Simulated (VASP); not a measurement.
# Na3BrO (Pm-3m) in VASP: single point with r2SCAN

Aim: the single point of Na3BrO with r2SCAN.

Everything below comes from runs of VASP 6.6.1. Logs are shortened: lines on timing, memory, paths and dates and some standing lists are left out, and cuts for length are marked.

### 1 The cell of the first run

Symmetry: Pm-3m, No. 221, cubic system. The conventional cell has a = 4.533 Å, b = 4.533 Å, c = 4.533 Å, α = 90.00°, β = 90.00°, γ = 90.00°. Na (site symmetry 4/mmm) has 2 O at 2.27 Å within 3.0 Å. Br (site symmetry m-3m) has 12 Na at 3.21 Å and 8 O at 3.93 Å within 4.2 Å. Within 3.0 Å of O (site symmetry m-3m) lie 6 Na at 2.27 Å.

### 2 Single point, r2SCAN

File POSCAR:

```
Na3BrO
1.0
    4.5331300000      0.0000000000      0.0000000000
    0.0000000000      4.5331300000      0.0000000000
    0.0000000000      0.0000000000      4.5331300000
Na Br O
3 1 1
Direct
    0.0000000000      0.5000000000      0.5000000000
    0.5000000000      0.0000000000      0.5000000000
    0.5000000000      0.5000000000      0.0000000000
    0.0000000000      0.0000000000      0.0000000000
    0.5000000000      0.5000000000      0.5000000000
```

File INCAR.step1:

```
PREC = Accurate
ENCUT = 520
ISMEAR = 0
SIGMA = 0.01
LREAL = F
LASPH = T
NELM = 80
NBANDS = 25
GGA = PE
ALGO = Normal
EDIFF = 1E-4
LWAVE = T
LCHARG = F
```

File INCAR.step2:

```
PREC = Accurate
ENCUT = 520
EDIFF = 1E-7
ISMEAR = 0
SIGMA = 0.01
LREAL = F
LASPH = T
NELM = 80
ALGO = Normal
ISIF = 2
LWAVE = F
LCHARG = F
METAGGA = R2SCAN
LMIXTAU = T
NBANDS = 25
ISTART = 1
```

File KPOINTS:

```
regular mesh
0
Gamma
  5 5 5
```

Potentials or basis: VASP PAW PBE potentials, release 64 (Na_pv, Br, O).

On the command line:

```
> cat potpaw_PBE.64/Na_pv/POTCAR potpaw_PBE.64/Br/POTCAR potpaw_PBE.64/O/POTCAR > POTCAR
> cp INCAR.step1 INCAR
> mpirun -np 1 vasp_std > vasp.out
> cp INCAR.step2 INCAR
> mpirun -np 1 vasp_std > vasp.out
```

OUTCAR:

```text
PREC = Accurate
   ENCUT = 520
   EDIFF = 1E-7
   ISMEAR = 0
   LREAL = F
   LASPH = T
   NELM = 80
   ISIF = 2
   METAGGA = R2SCAN
   ISTART = 1

 ion  position               nearest neighbor table
   1  0.000  0.500  0.500-   5 2.27   5 2.27
   2  0.500  0.000  0.500-   5 2.27   5 2.27
   3  0.500  0.500  0.000-   5 2.27   5 2.27
   4  0.000  0.000  0.000-
   5  0.500  0.500  0.500-   1 2.27   2 2.27   3 2.27   3 2.27   2 2.27   1 2.27

  LATTYP: Found a simple cubic cell.
 ALAT       =     4.5331300000

  Lattice vectors:

 A1 = (   4.5331300000,   0.0000000000,   0.0000000000)
 A2 = (   0.0000000000,   4.5331300000,   0.0000000000)
 A3 = (   0.0000000000,   0.0000000000,   4.5331300000)

Analysis of symmetry for initial positions (statically):
=====================================================================
 Subroutine PRICEL returns:
 Original cell was already a primitive cell.

 Routine SETGRP: Setting up the symmetry group for a
 simple cubic supercell.

 Subroutine GETGRP returns: Found 48 space group operations
 (whereof 48 operations were pure point group operations)
 out of a pool of 48 trial point group operations.

The static configuration has the point symmetry O_h .

Analysis of symmetry for dynamics (positions and initial velocities):
=====================================================================
 Subroutine PRICEL returns:
 Original cell was already a primitive cell.

 Routine SETGRP: Setting up the symmetry group for a
 simple cubic supercell.

 Subroutine GETGRP returns: Found 48 space group operations
 (whereof 48 operations were pure point group operations)
 out of a pool of 48 trial point group operations.

The dynamic configuration has the point symmetry O_h .

 Subroutine INISYM returns: Found 48 space group operations
 (whereof 48 operations are pure point group operations),
 and found     1 'primitive' translations

----------------------------------------------------------------------------------------

                                     Primitive cell

  volume of cell :      93.1525

  direct lattice vectors                    reciprocal lattice vectors
     4.533130000  0.000000000  0.000000000     0.220598130  0.000000000  0.000000000
     0.000000000  4.533130000  0.000000000     0.000000000  0.220598130  0.000000000
     0.000000000  0.000000000  4.533130000     0.000000000  0.000000000  0.220598130

  length of vectors
     4.533130000  4.533130000  4.533130000     0.220598130  0.220598130  0.220598130

  position of ions in fractional coordinates (direct lattice)
     0.000000000  0.500000000  0.500000000
     0.500000000  0.000000000  0.500000000
     0.500000000  0.500000000  0.000000000
     0.000000000  0.000000000  0.000000000
     0.500000000  0.500000000  0.500000000

  ion indices of the primitive-cell ions
   primitive index   ion index
                 1           1
                 2           2
                 3           3
                 4           4
                 5           5

----------------------------------------------------------------------------------------

 KPOINTS: regular mesh

Automatic generation of k-mesh.
 Grid dimensions read from file:
 generate k-points for:    5    5    5

 Generating k-lattice:

  Cartesian coordinates                     Fractional coordinates (reciprocal lattice)
     0.044119626  0.000000000  0.000000000     0.200000000  0.000000000  0.000000000
     0.000000000  0.044119626  0.000000000     0.000000000  0.200000000  0.000000000
     0.000000000  0.000000000  0.044119626     0.000000000  0.000000000  0.200000000

  Length of vectors
     0.044119626  0.044119626  0.044119626

  Shift w.r.t. Gamma in fractional coordinates (k-lattice)
     0.000000000  0.000000000  0.000000000

 Subroutine IBZKPT returns following result:
 ===========================================

 Found     10 irreducible k-points:

 Following reciprocal coordinates:
            Coordinates               Weight
  0.000000  0.000000  0.000000      1.000000
  0.200000  0.000000  0.000000      6.000000
  0.400000  0.000000  0.000000      6.000000
  0.200000  0.200000  0.000000     12.000000
  0.400000  0.200000  0.000000     24.000000
  0.400000  0.400000  0.000000     12.000000
  0.200000  0.200000  0.200000      8.000000
  0.400000  0.200000  0.200000     24.000000
  0.400000  0.400000  0.200000     24.000000
  0.400000  0.400000  0.400000      8.000000
   k-points           NKPTS =     10   k-points in BZ     NKDIM =     10   number of bands    NBANDS=     25
   number of dos      NEDOS =    301   number of ions     NIONS =      5
   total plane-waves  NPLWV =  46656
   dimension x,y,z NGX =    36 NGY =   36 NGZ =   36
   dimension x,y,z NGXF=    72 NGYF=   72 NGZF=   72
   ions per type =               3   1   1
   NGX,Y,Z   is equivalent  to a cutoff of  13.20, 13.20, 13.20 a.u.
   NGXF,Y,Z  is equivalent  to a cutoff of  26.40, 26.40, 26.40 a.u.
 SYSTEM =  unknown system
   PREC   = accura    normal or accurate (medium, high low for compatibility)
   ISTART =      1    job   : 0-new  1-cont  2-samecut
   ICHARG =      0    charge: 1-file 2-atom 10-const
   ISPIN  =      1    spin polarized calculation?
   LNONCOLLINEAR =      F non collinear calculations
   LSORBIT =      F    spin-orbit coupling
   LASPH  =      T    aspherical Exc in radial PAW
   ENCUT  =  520.0 eV  38.22 Ry    6.18 a.u.   8.43  8.43  8.43*2*pi/ulx,y,z
   NELM   =     80;   NELMIN=  2; NELMDL=  0     # of ELM steps
   EDIFF  = 0.1E-06   stopping-criterion for ELM
   LREAL  =      F    real-space projection
   EDIFFG = 0.1E-05   stopping-criterion for IOM
   NSW    =      0    number of steps for IOM
   IBRION =     -1    ionic relax: 0-MD 1-quasi-New 2-CG
   NFREE  =      0    steps in history (QN), initial steepest desc. (CG)
   ISIF   =      2    stress and relaxation
   ISYM   =      2    0-nonsym 1-usesym 2-fastsym
   POTIM  = 0.5000    time-step for ionic-motion
   TEBEG  =    0.0;   TEEND  =   0.0 temperature during run
   PSTRESS=    0.0 pullay stress
   NELECT =      34.0000    total number of electrons
   NUPDOWN=      -1.0000    fix difference up-down
   EMIN   =  10.00;   EMAX   =-10.00  energy-range for DOS
   EFERMI =   0.00;   METHOD = LEGACY
   ISMEAR =     0;   SIGMA  =   0.01  broadening in eV -4-tet -1-fermi 0-gaus
   EFERMI_NEDOS =   21; number of points for ismear=-14 and -15
   IALGO  =     38    algorithm
   IMIX   =      4    mixing-type and parameters
     AMIX     =   0.40;   BMIX     =  1.00
     AMIX_MAG =   1.60;   BMIX_MAG =  1.00
  volume/ion in A,a.u.               =      18.63       125.72
  Fermi-wavevector in a.u.,A,eV,Ry     =   1.169956  2.210897 18.623623  1.368798
  Thomas-Fermi vector in A             =   2.306422
   LORBIT       =      0    0 simple, 1 ext, 2 COOP (PROOUT), +10 PAW based schemes
   METAGGA = R2SCAN    functional components
   LHFCALC =     F    Hartree Fock is set to
   AEXX    =    0.0000 exact exchange contribution
   IVDW    =     0    specifies the selected vdW correction
   LEPSILON=     F    determine dielectric tensor
   LRPA    =     F    only Hartree local field effects (RPA)
 non-spin polarized calculation
 Gauss-broadening in eV      SIGMA  =   0.01
  energy-cutoff  :      520.00
  volume of cell :       93.15
 maximum number of plane-waves:      2517
 NGX is ok and might be reduce to    36
   NGX = 17   NGY = 17   NGZ = 17

 number of electron      33.9999941 magnetization

 Free energy of the ion-electron system (eV)
  ---------------------------------------------------
  ext. energy  EPLUGINS =         0.00000000
  ---------------------------------------------------
  free energy    TOTEN  =       -37.79817573 eV

  energy without entropy =      -37.79817573  energy(sigma->0) =      -37.79817573

 E-fermi :   0.9403     XC(G=0):  -9.0093

 val. band max:        0.8488882176   @ k =   0.0000   0.0000   0.0000
 cond. band min:       3.4411383597   @ k =   0.0000   0.0000   0.0000
 fundamental gap:      2.5922501420
 Fermi energy:         0.9402669830

 k-point     1 :       0.0000    0.0000    0.0000
  band No.  band energies     occupation
      1     -22.3581      2.00000
      2     -22.3581      2.00000
      3     -22.3581      2.00000
      4     -22.3268      2.00000
      5     -22.3268      2.00000
      6     -22.3268      2.00000
[... 17 lines left out ...]
     24      11.8047      0.00000
     25      11.8047      0.00000

 k-point     2 :       0.2000    0.0000    0.0000
  band No.  band energies     occupation
      1     -22.3565      2.00000
      2     -22.3541      2.00000
      3     -22.3541      2.00000
      4     -22.3286      2.00000
      5     -22.3286      2.00000
      6     -22.3275      2.00000
[... 17 lines left out ...]
     24      11.1152      0.00000
     25      11.7658      0.00000

 k-point     3 :       0.4000    0.0000    0.0000
  band No.  band energies     occupation
      1     -22.3533      2.00000
      2     -22.3452      2.00000
      3     -22.3452      2.00000
      4     -22.3341      2.00000
      5     -22.3341      2.00000
      6     -22.3287      2.00000
[... 17 lines left out ...]
     24      11.2359      0.00000
     25      11.5117      0.00000

 k-point     4 :       0.2000    0.2000    0.0000
  band No.  band energies     occupation
      1     -22.3638      2.00000
      2     -22.3506      2.00000
      3     -22.3468      2.00000
      4     -22.3353      2.00000
      5     -22.3299      2.00000
      6     -22.3189      2.00000
[... 17 lines left out ...]
     24      10.9847      0.00000
     25      11.8865      0.00000
[... 85 lines left out ...]
 k-point     8 :       0.4000    0.2000    0.2000
  band No.  band energies     occupation
      1     -22.3705      2.00000
      2     -22.3602      2.00000
      3     -22.3554      2.00000
      4     -22.3244      2.00000
      5     -22.3163      2.00000
      6     -22.3093      2.00000
[... 17 lines left out ...]
     24      12.2341      0.00000
     25      12.3012      0.00000

 k-point     9 :       0.4000    0.4000    0.2000
  band No.  band energies     occupation
      1     -22.3813      2.00000
      2     -22.3642      2.00000
      3     -22.3628      2.00000
      4     -22.3138      2.00000
      5     -22.3127      2.00000
      6     -22.2978      2.00000
[... 17 lines left out ...]
     24      12.2505      0.00000
     25      12.6847      0.00000

 k-point    10 :       0.4000    0.4000    0.4000
  band No.  band energies     occupation
      1     -22.3810      2.00000
      2     -22.3786      2.00000
      3     -22.3786      2.00000
      4     -22.2985      2.00000
      5     -22.2985      2.00000
      6     -22.2970      2.00000
[... 17 lines left out ...]
     24      11.3704      0.00000
     25      12.8348      0.00000

------------------------ aborting loop because EDIFF is reached ----------------------------------------

  FORCE on cell =-STRESS in cart. coord.  units (eV):
  Direction    XX          YY          ZZ          XY          YZ          ZX
  --------------------------------------------------------------------------------------
  -------------------------------------------------------------------------------------
  Total        0.0061261      0.0061261      0.0061261      0.0000000     -0.0000000     -0.0000000
  in kB        0.1053652      0.1053652      0.1053652      0.0000000     -0.0000000     -0.0000000
  external PRESSURE =       0.1053652 kB  Pullay stress =       0.0000000 kB

 VOLUME and BASIS-vectors are now :
 -----------------------------------------------------------------------------
  energy-cutoff  :      520.00
  volume of cell :       93.15
      direct lattice vectors                 reciprocal lattice vectors
     4.533130000  0.000000000  0.000000000     0.220598130  0.000000000  0.000000000
     0.000000000  4.533130000  0.000000000     0.000000000  0.220598130  0.000000000
     0.000000000  0.000000000  4.533130000     0.000000000  0.000000000  0.220598130

 POSITION                                       TOTAL-FORCE (eV/Angst)
 -----------------------------------------------------------------------------------
      0.00000      2.26656      2.26656         0.000000      0.000000      0.000000
      2.26656      0.00000      2.26656         0.000000      0.000000      0.000000
      2.26656      2.26656      0.00000         0.000000      0.000000      0.000000
      0.00000      0.00000      0.00000         0.000000      0.000000      0.000000
      2.26656      2.26656      2.26656         0.000000      0.000000      0.000000
 -----------------------------------------------------------------------------------
    total drift:                                0.000000      0.000000      0.000000

  FREE ENERGIE OF THE ION-ELECTRON SYSTEM (eV)
  ---------------------------------------------------
  free  energy   TOTEN  =       -37.7981757277 eV

  energy  without entropy=      -37.7981757277  energy(sigma->0) =      -37.79817573
```

Wall time 91 s (1 thread of AMD EPYC 7R13 (Zen 3), shared host); peak memory 0.19 GiB.

Results:

* Free energy: -37.7982 eV
* Pressure: 0.0 GPa
* Band gap on the k mesh: 2.59 eV, direct

Levels at points of the mesh, in eV from the valence-band top:
```tsv
k point	band 15	band 16	band 17	band 18	band 19	band 20
(0.00, 0.00, 0.00)	0.00	0.00	0.00	2.59	5.34	5.34
```

Caveat: the PAW data sets were made with another functional, which shifts forces and pressure a little.
